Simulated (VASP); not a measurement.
# Si (P6_3/mmc) in VASP: a series of runs, part 2 of 2

VASP 6.6.1.

## 4. Relaxation of shape and atoms at fixed volume, PBE (13.07 Å³/atom)

This run uses another cell than the first one, of 13.07 Å³/atom.

The input, INCAR:

```
SYSTEM = Si
PREC = Accurate
ENCUT = 600
EDIFF = 1E-6
ISMEAR = 0
SIGMA = 0.1
LREAL = .False.
LASPH = .True.
NELM = 100
ALGO = Normal
ISIF = 4
LWAVE = .False.
LCHARG = .False.
GGA = PE
IBRION = 2
NSW = 50
EDIFFG = -0.01
```

The input, KPOINTS:

```
regular mesh
0
Gamma
  18 18 10
  0 0 0
```

The input, POSCAR:

```
Si
1.0
    2.6036803348      0.0000000000      0.0000000000
   -1.3018401674      2.2548533133      0.0000000000
    0.0000000000      0.0000000000      4.4536628488
Si
2
Direct
    0.3333333333      0.6666666667      0.2500000000
    0.6666666667      0.3333333333      0.7500000000
```

Command:

```
$ cat potpaw_PBE.64/Si/POTCAR > POTCAR
$ mpirun -np 1 vasp_std > vasp.out
```

Run time: 66 s. Hardware: 1 thread of Intel Xeon 8259CL, shared host; peak memory 0.18 GiB.

The run converged. Its results:

| Item | Value |
| --- | --- |
| Free energy | -9.7645 eV |
| Pressure after relaxing | 10.0 GPa |
| Band gap on the k mesh | zero (bands 4 and 5 overlap by 13.80 eV) |

Stress tensor (GPa, compression positive):
```
10.09  0.00  0.00
 0.00 10.09  0.00
 0.00  0.00  9.98
```

Final structure:
```
CELL_PARAMETERS angstrom
2.60368 0.00000 0.00000
-1.30184 2.25485 0.00000
0.00000 0.00000 4.45366
ATOMIC_POSITIONS crystal
Si 0.33333 0.66667 0.25000
Si 0.66667 0.33333 0.75000
```

Levels at points of the mesh, in eV from the Fermi level:
| k point | band 2 | band 3 | band 4 | band 5 | band 6 | band 7 |
| --- | --- | --- | --- | --- | --- | --- |
| (0.00, 0.00, 0.00) | -8.59 | -7.83 | 9.81 | 9.81 | 10.87 | 10.87 |
| (0.50, 0.00, 0.00) | -8.17 | -2.03 | -1.77 | -1.38 | -0.28 | 4.15 |
| (0.00, 0.00, 0.50) | -13.60 | 0.43 | 0.43 | 11.27 | 11.27 | 11.27 |
| (0.50, 0.00, 0.50) | -6.94 | -6.29 | -6.29 | 5.72 | 5.72 | 6.15 |

Caveat: the relaxation stopped at its first step, so nothing moved.

## 5. Relaxation of shape and atoms at fixed volume, PBE (13.50 Å³/atom)

This run uses another cell than the first one, of 13.50 Å³/atom.

The input, INCAR:

```
SYSTEM = Si
PREC = Accurate
ENCUT = 600
EDIFF = 1E-6
ISMEAR = 0
SIGMA = 0.1
LREAL = .FALSE.
LASPH = .TRUE.
NELM = 80
ALGO = Normal
ISIF = 4
LWAVE = .FALSE.
LCHARG = .FALSE.
GGA = PE
IBRION = 2
NSW = 50
EDIFFG = -0.01
```

The input, KPOINTS:

```
regular mesh
0
G
  18 18 10
  0 0 0
```

The input, POSCAR:

```
Si
1.0
    2.6313757472      0.0000000000      0.0000000000
   -1.3156878736      2.2788382440      0.0000000000
    0.0000000000      0.0000000000      4.5041556395
Si
2
Direct
    0.3333333333      0.6666666667      0.2500000000
    0.6666666667      0.3333333333      0.7500000000
```

Potentials or basis: VASP PAW PBE potentials, release 64 (Si).

Command:

```
$ cat potpaw_PBE.64/Si/POTCAR > POTCAR
$ mpirun -np 1 vasp_std > vasp.out
```

OUTCAR:

```text
SYSTEM = Si
   PREC = Accurate
   ENCUT = 600
   EDIFF = 1E-6
   ISMEAR = 0
   LREAL = .FALSE.
   LASPH = .TRUE.
   NELM = 80
   ISIF = 4
   GGA = PE
   IBRION = 2
   NSW = 50
   EDIFFG = -0.01

 ion  position               nearest neighbor table
   1  0.333  0.667  0.250-   2 2.72   2 2.72   2 2.72   2 2.72   2 2.72   2 2.72
   2  0.667  0.333  0.750-   1 2.72   1 2.72   1 2.72   1 2.72   1 2.72   1 2.72

  LATTYP: Found a hexagonal cell.
 ALAT       =     2.6313757472
 C/A-ratio  =     1.7117113146

  Lattice vectors:

 A1 = (   2.6313757472,   0.0000000000,   0.0000000000)
 A2 = (  -1.3156878736,   2.2788382440,   0.0000000000)
 A3 = (   0.0000000000,   0.0000000000,   4.5041556395)

Analysis of symmetry for initial positions (statically):
=====================================================================
 Subroutine PRICEL returns:
 Original cell was already a primitive cell.

 Routine SETGRP: Setting up the symmetry group for a
 hexagonal supercell.

 Subroutine GETGRP returns: Found 24 space group operations
 (whereof 12 operations were pure point group operations)
 out of a pool of 24 trial point group operations.

The static configuration has the point symmetry D_3d.
 The point group associated with its full space group is D_6h.

Analysis of symmetry for dynamics (positions and initial velocities):
=====================================================================
 Subroutine PRICEL returns:
 Original cell was already a primitive cell.

 Routine SETGRP: Setting up the symmetry group for a
 hexagonal supercell.

 Subroutine GETGRP returns: Found 24 space group operations
 (whereof 12 operations were pure point group operations)
 out of a pool of 24 trial point group operations.

The dynamic configuration has the point symmetry D_3d.
 The point group associated with its full space group is D_6h.

 Subroutine INISYM returns: Found 24 space group operations
 (whereof 12 operations are pure point group operations),
[... 115 lines left out ...]
     AMIX     =   0.40;   BMIX     =  1.00
     AMIX_MAG =   1.60;   BMIX_MAG =  1.00
  volume/ion in A,a.u.               =      13.50        91.13
  Fermi-wavevector in a.u.,A,eV,Ry     =   1.091277  2.062214 16.202974  1.190885
  Thomas-Fermi vector in A             =   2.227519
   LORBIT       =      0    0 simple, 1 ext, 2 COOP (PROOUT), +10 PAW based schemes
   GGA     = PE    functional components
   LHFCALC =     F    Hartree Fock is set to
   AEXX    =    0.0000 exact exchange contribution
   IVDW    =     0    specifies the selected vdW correction
   LEPSILON=     F    determine dielectric tensor
   LRPA    =     F    only Hartree local field effects (RPA)
 conjugate gradient relaxation of ions
 non-spin polarized calculation
 Gauss-broadening in eV      SIGMA  =   0.10
  energy-cutoff  :      600.00
  volume of cell :       27.01
 maximum number of plane-waves:       916
 NGX is ok and might be reduce to    24
   NGX = 11   NGY = 11   NGZ = 17

 number of electron       8.0000000 magnetization

 Free energy of the ion-electron system (eV)
  ---------------------------------------------------
  ext. energy  EPLUGINS =         0.00000000
  ---------------------------------------------------
  free energy    TOTEN  =        -9.80790592 eV

  energy without entropy =       -9.80439036  energy(sigma->0) =       -9.80614814

 E-fermi :  11.0956     XC(G=0): -11.4747

 val. band max:       11.0850727051   @ k =   0.4444   0.1111   0.1000
 cond. band min:      11.1333584300   @ k =   0.2222   0.1667   0.0000
 fundamental gap:      0.0482857249
 Fermi energy:        11.0955943183

 k-point     1 :       0.0000    0.0000    0.0000
  band No.  band energies     occupation
      1      -4.0066      2.00000
      2       2.6064      2.00000
      3       3.4920      2.00000
      4      20.6293      0.00000
      5      20.6293      0.00000
      6      21.7782      0.00000
      7      21.7782      0.00000
      8      21.9827      0.00000
[... 243 lines left out ...]
 k-point    24 :       0.3889    0.1111    0.0000
  band No.  band energies     occupation
      1       1.6914      2.00000
      2       4.7216      2.00000
      3       8.1943      2.00000
      4       8.8276      2.00000
      5      11.0519      1.46299
      6      12.1013      0.00000
      7      12.1710      0.00000
      8      17.9358      0.00000

 [... further k-points ...]
[... 5 lines left out ...]
  --------------------------------------------------------------------------------------
  -------------------------------------------------------------------------------------
  Total        1.0479208      1.0479208      1.0190843      0.0000000      0.0000000      0.0000000
  in kB       62.1626167     62.1626167     60.4520348      0.0000000      0.0000000      0.0000000
  external PRESSURE =      61.5924227 kB  Pullay stress =       0.0000000 kB

 VOLUME and BASIS-vectors are now :
 -----------------------------------------------------------------------------
  energy-cutoff  :      600.00
  volume of cell :       27.01
      direct lattice vectors                 reciprocal lattice vectors
     2.631375747  0.000000000  0.000000000     0.380029344  0.219410044  0.000000000
    -1.315687874  2.278838244  0.000000000     0.000000000  0.438820089  0.000000000
     0.000000000  0.000000000  4.504155640     0.000000000  0.000000000  0.222017195

 POSITION                                       TOTAL-FORCE (eV/Angst)
 -----------------------------------------------------------------------------------
     -0.00000      1.51923      1.12604        -0.000000      0.000000      0.000000
      1.31569      0.75961      3.37812         0.000000     -0.000000      0.000000
 -----------------------------------------------------------------------------------
    total drift:                               -0.000000      0.000000     -0.000000

  FREE ENERGIE OF THE ION-ELECTRON SYSTEM (eV)
  ---------------------------------------------------
  free  energy   TOTEN  =        -9.8079059223 eV

  energy  without entropy=       -9.8043903624  energy(sigma->0) =       -9.80614814

 reached required accuracy - stopping structural energy minimisation
```

OSZICAR:

```text
N       E                     dE             d eps       ncg     rms          rms(c)
DAV:   1     0.710259719141E+01    0.71026E+01   -0.39431E+03  3552   0.955E+02
DAV:   2    -0.961586392451E+01   -0.16718E+02   -0.16171E+02  5224   0.837E+01
DAV:   3    -0.985232409972E+01   -0.23646E+00   -0.22859E+00  4792   0.113E+01
DAV:   4    -0.985318527409E+01   -0.86117E-03   -0.86065E-03  5176   0.634E-01
DAV:   5    -0.985318643351E+01   -0.11594E-05   -0.11602E-05  4880   0.150E-02    0.431E+00
DAV:   6    -0.982447264388E+01    0.28714E-01   -0.82759E-03  4240   0.572E-01    0.239E+00
DAV:   7    -0.980804021180E+01    0.16432E-01   -0.15890E-02  4264   0.792E-01    0.156E-01
DAV:   8    -0.980790552728E+01    0.13468E-03   -0.14289E-04  5520   0.108E-01    0.196E-02
DAV:   9    -0.980790592225E+01   -0.39497E-06   -0.22022E-06  4448   0.119E-02
   1 F= -.98079059E+01 E0= -.98061481E+01  d E =-.980791E+01
```

CONTCAR:

```text
Si
   1.00000000000000
     2.6313757471999999    0.0000000000000000    0.0000000000000000
    -1.3156878735999999    2.2788382440000001    0.0000000000000000
     0.0000000000000000    0.0000000000000000    4.5041556395000004
  Si
     2
Direct
     0.3333333332999970    0.6666666667000030    0.2500000000000000
     0.6666666667000030    0.3333333332999970    0.7500000000000000

  0.00000000E+00  0.00000000E+00  0.00000000E+00
  0.00000000E+00  0.00000000E+00  0.00000000E+00
```

It took 73 s on 1 thread of Intel Xeon 8259CL, shared host; peak memory 0.18 GiB.

What came out:

* Free energy: -9.8079 eV
* Pressure after relaxing: 6.2 GPa
* Band gap on the k mesh: zero (bands 4 and 5 overlap by 13.38 eV)

Stress tensor (GPa, compression positive):
```
6.22 0.00 0.00
0.00 6.22 0.00
0.00 0.00 6.05
```

Final structure:
```
Si
1.0
     2.63138    0.00000    0.00000
    -1.31569    2.27884    0.00000
     0.00000    0.00000    4.50416
Si
2
Direct
  0.33333 0.66667 0.25000
  0.66667 0.33333 0.75000
```

Levels at points of the mesh, in eV from the Fermi level:
| k point | band 1 | band 2 | band 3 | band 4 | band 5 | band 6 | band 7 | band 8 |
| --- | --- | --- | --- | --- | --- | --- | --- | --- |
| (0.00, 0.00, 0.00) | -15.10 | -8.49 | -7.60 | 9.53 | 9.53 | 10.68 | 10.68 | 10.89 |
| (0.50, 0.00, 0.00) | -8.46 | -7.97 | -2.03 | -1.69 | -1.47 | -0.18 | 4.03 | 6.17 |
| (0.00, 0.00, 0.50) | -13.32 | -13.32 | 0.42 | 0.42 | 10.93 | 10.93 | 10.93 | 10.93 |
| (0.50, 0.00, 0.50) | -6.78 | -6.78 | -6.18 | -6.18 | 5.57 | 5.57 | 5.93 | 5.93 |

Caveat: the relaxation stopped at its first step, so nothing moved.

## 6. Summary

| task | cell | cutoff (eV) | gap on the mesh (eV) | pressure (GPa) |
| --- | --- | --- | --- | --- |
| single point | a = 2.770, b = 2.770, c = 4.757 Å, angles 90.0, 90.0, 120.0°, 2 atoms | 520 | none | -6.8 |
| relaxation of shape and atoms at fixed volume | relaxed from a = 2.575, b = 2.575, c = 4.403 Å, angles 90.0, 90.0, 120.0°, 2 atoms | 600 | none | 14.5 |
| relaxation of shape and atoms at fixed volume | relaxed from a = 2.604, b = 2.604, c = 4.454 Å, angles 90.0, 90.0, 120.0°, 2 atoms | 600 | none | 10.0 |
| relaxation of shape and atoms at fixed volume | relaxed from a = 2.631, b = 2.631, c = 4.504 Å, angles 90.0, 90.0, 120.0°, 2 atoms | 600 | none | 6.2 |

Alike in all rows: level PBE; potentials or basis VASP PAW PBE potentials, release 64 (Si); no spin polarisation; k mesh 18 × 18 × 10; smearing gaussian 0.1 eV.

Caveats: the relaxation stopped at its first step, so nothing moved (at least some runs); the cell stands under tension (at least some runs).

Total energies depend on the potentials used, so only differences within one code and one set of settings carry meaning.
